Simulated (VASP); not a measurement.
# LiPb (R-3m) in VASP: a series of runs

LiPb is run at these levels: r2SCAN; tasks: single point.

All numbers are computed with VASP 6.6.1; they aren't measurements. Logs are shortened: lines on timing, memory, paths and dates and some standing lists are left out, and cuts for length are marked.

## 1. The cell of the first run

Symmetry: R-3m, No. 166, trigonal system. The conventional cell has a = 4.738 Å, b = 4.738 Å, c = 6.343 Å, α = 90.00°, β = 90.00°, γ = 120.00°. Li (site symmetry -3m) has 8 Pb at 2.93 to 3.17 Å and 6 Li at 3.46 Å within 3.9 Å. Pb (site symmetry -3m) has 8 Li at 2.93 to 3.17 Å and 6 Pb at 3.46 Å within 3.9 Å.

## 2. Single point, r2SCAN (strain -0.050 along x and y, +0.025 along z)

POSCAR reads:

```
LiPb
1.0
    2.3688252697      1.3676419071      2.1142367500
   -2.3688252697      1.3676419071      2.1142367500
    0.0000000000     -2.7352838143      2.1142367500
Li Pb
1 1
Direct
    0.5000000000      0.5000000000      0.5000000000
    0.0000000000      0.0000000000      0.0000000000
```

INCAR.step1 reads:

```
SYSTEM = LiPb
  PREC = Accurate
  ENCUT = 520
  ISMEAR = 0
  SIGMA = 0.15
  LREAL = .False.
  LASPH = .True.
  NELM = 80
  NBANDS = 16
  GGA = PE
  ALGO = Normal
  EDIFF = 1E-4
  LWAVE = .True.
  LCHARG = .False.
```

INCAR.step2 reads:

```
SYSTEM = LiPb
  PREC = Accurate
  ENCUT = 520
  EDIFF = 1E-7
  ISMEAR = 0
  SIGMA = 0.15
  LREAL = .False.
  LASPH = .True.
  NELM = 80
  ALGO = Normal
  ISIF = 2
  LWAVE = .False.
  LCHARG = .True.
  METAGGA = R2SCAN
  LMIXTAU = .True.
  LELF = .True.
  LVHAR = .True.
  NBANDS = 16
  ISTART = 1
```

KPOINTS reads:

```
regular mesh
0
Gamma
  12 12 12
  0 0 0
```

Potentials or basis: VASP PAW PBE potentials, release 64 (Li_sv, Pb_d).

Command:

```console
$ cat potpaw_PBE.64/Li_sv/POTCAR potpaw_PBE.64/Pb_d/POTCAR > POTCAR
$ cp INCAR.step1 INCAR
$ mpirun -np 1 vasp_std > vasp.out
$ cp INCAR.step2 INCAR
$ mpirun -np 1 vasp_std > vasp.out
```

OUTCAR:

```text
SYSTEM = LiPb
   PREC = Accurate
   ENCUT = 520
   EDIFF = 1E-7
   ISMEAR = 0
   LREAL = .False.
   LASPH = .True.
   NELM = 80
   ISIF = 2
   METAGGA = R2SCAN
   ISTART = 1

 ion  position               nearest neighbor table
   1  0.500  0.500  0.500-   2 2.93   2 2.93   2 2.93   2 2.93   2 2.93   2 2.93   2 3.17   2 3.17

   2  0.000  0.000  0.000-   1 2.93   1 2.93   1 2.93   1 2.93   1 2.93   1 2.93   1 3.17   1 3.17

  LATTYP: Found a trigonal (rhomboedric) cell.
 ALAT       =     3.4571338677
 COS(alpha) =     0.0610041846

  Lattice vectors:

 A1 = (   2.3688252697,   1.3676419071,   2.1142367500)
 A2 = (  -2.3688252697,   1.3676419071,   2.1142367500)
 A3 = (   0.0000000000,  -2.7352838143,   2.1142367500)

Analysis of symmetry for initial positions (statically):
=====================================================================
 Subroutine PRICEL returns:
 Original cell was already a primitive cell.

 Routine SETGRP: Setting up the symmetry group for a
 trigonal (rhombohedral) supercell.

 Subroutine GETGRP returns: Found 12 space group operations
 (whereof 12 operations were pure point group operations)
 out of a pool of 12 trial point group operations.

The static configuration has the point symmetry D_3d.

Analysis of symmetry for dynamics (positions and initial velocities):
=====================================================================
 Subroutine PRICEL returns:
 Original cell was already a primitive cell.

 Routine SETGRP: Setting up the symmetry group for a
 trigonal (rhombohedral) supercell.

 Subroutine GETGRP returns: Found 12 space group operations
 (whereof 12 operations were pure point group operations)
 out of a pool of 12 trial point group operations.

The dynamic configuration has the point symmetry D_3d.

 Subroutine INISYM returns: Found 12 space group operations
 (whereof 12 operations are pure point group operations),
 and found     1 'primitive' translations

----------------------------------------------------------------------------------------

                                     Primitive cell

  volume of cell :      41.0970

  direct lattice vectors                    reciprocal lattice vectors
     2.368825270  1.367641907  2.114236750     0.211075087  0.121864258  0.157661309
    -2.368825270  1.367641907  2.114236750    -0.211075087  0.121864258  0.157661309
     0.000000000 -2.735283814  2.114236750     0.000000000 -0.243728517  0.157661309

  length of vectors
     3.457133868  3.457133868  3.457133868     0.290276899  0.290276899  0.290276899

  position of ions in fractional coordinates (direct lattice)
     0.500000000  0.500000000  0.500000000
     0.000000000  0.000000000  0.000000000

  ion indices of the primitive-cell ions
   primitive index   ion index
                 1           1
                 2           2

----------------------------------------------------------------------------------------

 KPOINTS: regular mesh

Automatic generation of k-mesh.
 Grid dimensions read from file:
 generate k-points for:   12   12   12

 Generating k-lattice:

  Cartesian coordinates                     Fractional coordinates (reciprocal lattice)
     0.017589591  0.010155355  0.013138442     0.083333333  0.000000000  0.000000000
    -0.017589591  0.010155355  0.013138442     0.000000000  0.083333333  0.000000000
     0.000000000 -0.020310710  0.013138442     0.000000000  0.000000000  0.083333333

  Length of vectors
     0.024189742  0.024189742  0.024189742

  Shift w.r.t. Gamma in fractional coordinates (k-lattice)
     0.000000000  0.000000000  0.000000000

 Subroutine IBZKPT returns following result:
 ===========================================

 Found    189 irreducible k-points:

 Following reciprocal coordinates:
            Coordinates               Weight
  0.000000  0.000000  0.000000      1.000000
  0.083333 -0.000000  0.000000      6.000000
  0.166667 -0.000000  0.000000      6.000000
  0.250000  0.000000  0.000000      6.000000
  0.333333 -0.000000  0.000000      6.000000
  0.416667 -0.000000  0.000000      6.000000
[... 16 lines left out ...]
  0.500000  0.166667  0.000000     12.000000
 -0.416667  0.166667 -0.000000     12.000000
 [... further k-points ...]
   k-points           NKPTS =    189   k-points in BZ     NKDIM =    189   number of bands    NBANDS=     16
   number of dos      NEDOS =    301   number of ions     NIONS =      2
   total plane-waves  NPLWV =  21952
   dimension x,y,z NGX =    28 NGY =   28 NGZ =   28
   dimension x,y,z NGXF=    56 NGYF=   56 NGZF=   56
   ions per type =               1   1
   NGX,Y,Z   is equivalent  to a cutoff of  13.46, 13.46, 13.46 a.u.
   NGXF,Y,Z  is equivalent  to a cutoff of  26.93, 26.93, 26.93 a.u.
 SYSTEM =  LiPb
   PREC   = accura    normal or accurate (medium, high low for compatibility)
   ISTART =      1    job   : 0-new  1-cont  2-samecut
   ICHARG =      0    charge: 1-file 2-atom 10-const
   ISPIN  =      1    spin polarized calculation?
   LNONCOLLINEAR =      F non collinear calculations
   LSORBIT =      F    spin-orbit coupling
   LASPH  =      T    aspherical Exc in radial PAW
   ENCUT  =  520.0 eV  38.22 Ry    6.18 a.u.   6.43  6.43  6.43*2*pi/ulx,y,z
   NELM   =     80;   NELMIN=  2; NELMDL=  0     # of ELM steps
   EDIFF  = 0.1E-06   stopping-criterion for ELM
   LREAL  =      F    real-space projection
   EDIFFG = 0.1E-05   stopping-criterion for IOM
   NSW    =      0    number of steps for IOM
   IBRION =     -1    ionic relax: 0-MD 1-quasi-New 2-CG
   NFREE  =      0    steps in history (QN), initial steepest desc. (CG)
   ISIF   =      2    stress and relaxation
   ISYM   =      2    0-nonsym 1-usesym 2-fastsym
   POTIM  = 0.5000    time-step for ionic-motion
   TEBEG  =    0.0;   TEEND  =   0.0 temperature during run
   PSTRESS=    0.0 pullay stress
   NELECT =      17.0000    total number of electrons
   NUPDOWN=      -1.0000    fix difference up-down
   EMIN   =  10.00;   EMAX   =-10.00  energy-range for DOS
   EFERMI =   0.00;   METHOD = LEGACY
   ISMEAR =     0;   SIGMA  =   0.15  broadening in eV -4-tet -1-fermi 0-gaus
   EFERMI_NEDOS =   21; number of points for ismear=-14 and -15
   IALGO  =     38    algorithm
   IMIX   =      4    mixing-type and parameters
     AMIX     =   0.40;   BMIX     =  1.00
     AMIX_MAG =   1.60;   BMIX_MAG =  1.00
  volume/ion in A,a.u.               =      20.55       138.67
  Fermi-wavevector in a.u.,A,eV,Ry     =   1.219797  2.305083 20.244186  1.487906
  Thomas-Fermi vector in A             =   2.355037
   LORBIT       =      0    0 simple, 1 ext, 2 COOP (PROOUT), +10 PAW based schemes
   METAGGA = R2SCAN    functional components
   LHFCALC =     F    Hartree Fock is set to
   AEXX    =    0.0000 exact exchange contribution
   IVDW    =     0    specifies the selected vdW correction
   LEPSILON=     F    determine dielectric tensor
   LRPA    =     F    only Hartree local field effects (RPA)
 non-spin polarized calculation
 Gauss-broadening in eV      SIGMA  =   0.15
  energy-cutoff  :      520.00
  volume of cell :       41.10
 maximum number of plane-waves:      1123
 NGX is ok and might be reduce to    28
   NGX = 13   NGY = 13   NGZ = 13

 number of electron      16.9999991 magnetization

 Free energy of the ion-electron system (eV)
  ---------------------------------------------------
  ext. energy  EPLUGINS =         0.00000000
  ---------------------------------------------------
  free energy    TOTEN  =       -59.26459174 eV

  energy without entropy =      -59.25492741  energy(sigma->0) =      -59.25975958

 E-fermi :   6.2622     XC(G=0): -10.5402

 val. band max:        6.2590495100   @ k =   0.1667  -0.0000   0.0000
 cond. band min:       6.2695449477   @ k =  -0.2500   0.4167   0.2500
 fundamental gap:      0.0104954377
 Fermi energy:         6.2621986033

 k-point     1 :       0.0000    0.0000    0.0000
  band No.  band energies     occupation
      1     -42.2705      2.00000
      2     -11.3823      2.00000
      3     -11.3823      2.00000
      4     -11.0574      2.00000
      5     -11.0574      2.00000
      6     -11.0423      2.00000
[... 8 lines left out ...]
     15      20.5597      0.00000
     16      20.5597      0.00000

 k-point     2 :       0.0833   -0.0000    0.0000
  band No.  band energies     occupation
      1     -42.2703      2.00000
      2     -11.3809      2.00000
      3     -11.3631      2.00000
      4     -11.0646      2.00000
      5     -11.0600      2.00000
      6     -11.0460      2.00000
[... 8 lines left out ...]
     15      19.8231      0.00000
     16      20.5513      0.00000

 k-point     3 :       0.1667   -0.0000    0.0000
  band No.  band energies     occupation
      1     -42.2700      2.00000
      2     -11.3773      2.00000
      3     -11.3112      2.00000
      4     -11.0843      2.00000
      5     -11.0746      2.00000
      6     -11.0484      2.00000
[... 8 lines left out ...]
     15      18.4719      0.00000
     16      20.3957      0.00000

 k-point     4 :       0.2500    0.0000    0.0000
  band No.  band energies     occupation
      1     -42.2696      2.00000
      2     -11.3724      2.00000
      3     -11.2416      2.00000
      4     -11.1108      2.00000
      5     -11.0985      2.00000
      6     -11.0471      2.00000
[... 8 lines left out ...]
     15      18.3993      0.00000
     16      19.7514      0.00000

 k-point     5 :       0.3333   -0.0000    0.0000
  band No.  band energies     occupation
      1     -42.2691      2.00000
      2     -11.3677      2.00000
      3     -11.1763      2.00000
      4     -11.1371      2.00000
      5     -11.1198      2.00000
      6     -11.0449      2.00000
[... 8 lines left out ...]
     15      18.1730      0.00000
     16      18.4079      0.00000

 k-point     6 :       0.4167   -0.0000    0.0000
  band No.  band energies     occupation
      1     -42.2688      2.00000
      2     -11.3644      2.00000
      3     -11.1559      2.00000
      4     -11.1539      2.00000
      5     -11.1110      2.00000
      6     -11.0428      2.00000
[... 8 lines left out ...]
     15      17.3099      0.00000
     16      17.6118      0.00000
[... 267 lines left out ...]
 k-point    21 :       0.3333    0.1667    0.0000
  band No.  band energies     occupation
      1     -42.2687      2.00000
      2     -11.3208      2.00000
      3     -11.1700      2.00000
      4     -11.1383      2.00000
      5     -11.1199      2.00000
      6     -11.0693      2.00000
[... 8 lines left out ...]
     15      18.0034      0.00000
     16      21.2701      0.00000

 k-point    22 :       0.4167    0.1667    0.0000
  band No.  band energies     occupation
      1     -42.2684      2.00000
      2     -11.3166      2.00000
      3     -11.1882      2.00000
      4     -11.1458      2.00000
      5     -11.0845      2.00000
      6     -11.0642      2.00000
[... 8 lines left out ...]
     15      17.7831      0.00000
     16      20.6917      0.00000

 k-point    23 :       0.5000    0.1667    0.0000
  band No.  band energies     occupation
      1     -42.2683      2.00000
      2     -11.3153      2.00000
      3     -11.1936      2.00000
      4     -11.1524      2.00000
      5     -11.0746      2.00000
      6     -11.0562      2.00000
[... 8 lines left out ...]
     15      18.2028      0.00000
     16      19.7042      0.00000

 k-point    24 :      -0.4167    0.1667   -0.0000
  band No.  band energies     occupation
      1     -42.2684      2.00000
      2     -11.3168      2.00000
      3     -11.1843      2.00000
      4     -11.1465      2.00000
      5     -11.0863      2.00000
      6     -11.0648      2.00000
[... 8 lines left out ...]
     15      18.6788      0.00000
     16      19.0668      0.00000

 [... further k-points ...]

------------------------ aborting loop because EDIFF is reached ----------------------------------------

  FORCE on cell =-STRESS in cart. coord.  units (eV):
  Direction    XX          YY          ZZ          XY          YZ          ZX
  --------------------------------------------------------------------------------------
  -------------------------------------------------------------------------------------
  Total        1.0985793      1.0985793      0.3337777     -0.0000000     -0.0000000      0.0000000
  in kB       42.8283842     42.8283842     13.0124059     -0.0000000     -0.0000000      0.0000000
  external PRESSURE =      32.8897248 kB  Pullay stress =       0.0000000 kB

 VOLUME and BASIS-vectors are now :
 -----------------------------------------------------------------------------
  energy-cutoff  :      520.00
  volume of cell :       41.10
      direct lattice vectors                 reciprocal lattice vectors
     2.368825270  1.367641907  2.114236750     0.211075087  0.121864258  0.157661309
    -2.368825270  1.367641907  2.114236750    -0.211075087  0.121864258  0.157661309
     0.000000000 -2.735283814  2.114236750     0.000000000 -0.243728517  0.157661309

 POSITION                                       TOTAL-FORCE (eV/Angst)
 -----------------------------------------------------------------------------------
      0.00000     -0.00000      3.17136         0.000000      0.000000      0.000000
      0.00000      0.00000      0.00000         0.000000     -0.000000     -0.000000
 -----------------------------------------------------------------------------------
    total drift:                               -0.000000     -0.000000      0.000000

  FREE ENERGIE OF THE ION-ELECTRON SYSTEM (eV)
  ---------------------------------------------------
  free  energy   TOTEN  =       -59.2645917447 eV

  energy  without entropy=      -59.2549274093  energy(sigma->0) =      -59.25975958
```

Wall time 13 min (1 thread of Oxide Virtual Turin-like, shared host); peak memory 0.22 GiB.

Results:

```yaml
Free_energy: -59.2646 eV
Band_gap_on_the_k_mesh: zero (an odd number of electrons rules out a gap without spin polarisation)
```

Levels at points of the mesh, in eV from the Fermi level:
```tsv
k point	band 7	band 8	band 9	band 10	band 11	band 12
(0.00, 0.00, 0.00)	-11.53	2.29	2.29	3.01	7.00	7.00
(0.50, 0.00, 0.00)	-9.71	-4.55	4.80	5.25	6.90	7.91
(0.50, 0.50, 0.00)	-7.64	-3.51	-3.03	2.81	6.71	9.43
(0.50, 0.50, 0.50)	-5.75	-1.41	-0.59	-0.59	2.46	3.09
```

Caveat: the cell differs from its parent crystal (strain -0.050 along x and y, +0.025 along z); the cutoff is under 1.25 times the usual one of these potentials, so pressure, stress and relaxed cells hold a basis-set (Pulay) error; the PAW data sets were made with another functional, which shifts forces and pressure a little; spin-orbit coupling is left out, which moves the levels of the heavy elements.

## 3. Single point, r2SCAN (strain -0.050 along x and y, +0.050 along z)

POSCAR reads:

```
LiPb
1.0
    2.3688252697      1.3676419071      2.1658035000
   -2.3688252697      1.3676419071      2.1658035000
    0.0000000000     -2.7352838143      2.1658035000
Li Pb
1 1
Direct
    0.5000000000      0.5000000000      0.5000000000
    0.0000000000      0.0000000000      0.0000000000
```

INCAR.step1 reads:

```
PREC = Accurate
ENCUT = 520
ISMEAR = 0
SIGMA = 0.15
LREAL = F
LASPH = T
NELM = 60
NBANDS = 16
GGA = PE
ALGO = Normal
EDIFF = 1E-4
LWAVE = T
LCHARG = F
```

INCAR.step2 reads:

```
PREC = Accurate
ENCUT = 520
EDIFF = 1E-7
ISMEAR = 0
SIGMA = 0.15
LREAL = F
LASPH = T
NELM = 60
ALGO = Normal
ISIF = 2
LWAVE = F
LCHARG = F
METAGGA = R2SCAN
LMIXTAU = T
NBANDS = 16
ISTART = 1
```

KPOINTS reads:

```
regular mesh
0
Gamma
  12 12 12
```

Potentials or basis: VASP PAW PBE potentials, release 64 (Li_sv, Pb_d).

Command:

```console
$ cat potpaw_PBE.64/Li_sv/POTCAR potpaw_PBE.64/Pb_d/POTCAR > POTCAR
$ cp INCAR.step1 INCAR
$ mpirun -np 1 vasp_std > vasp.out
$ cp INCAR.step2 INCAR
$ mpirun -np 1 vasp_std > vasp.out
```

It took 6.4 min on 1 thread of Oxide Virtual Turin-like, shared host; peak memory 0.22 GiB.

It converged, with:

```
Free energy            : -59.2698 eV
Band gap on the k mesh : zero (an odd number of electrons rules out a gap without spin polarisation)
```

Levels at points of the mesh, in eV from the Fermi level:
```csv
k point,band 7,band 8,band 9,band 10,band 11,band 12
"(0.00, 0.00, 0.00)",-11.36,2.25,2.25,3.15,6.88,6.98
"(0.50, 0.00, 0.00)",-9.60,-4.41,4.62,5.18,6.69,7.72
"(0.50, 0.50, 0.00)",-7.63,-3.44,-2.84,2.84,6.27,9.45
"(0.50, 0.50, 0.50)",-5.87,-1.48,-0.45,-0.45,2.46,3.20
```

Caveat: the cell differs from its parent crystal (strain -0.050 along x and y, +0.050 along z); the cutoff is under 1.25 times the usual one of these potentials, so pressure, stress and relaxed cells hold a basis-set (Pulay) error; the PAW data sets were made with another functional, which shifts forces and pressure a little; spin-orbit coupling is left out, which moves the levels of the heavy elements.
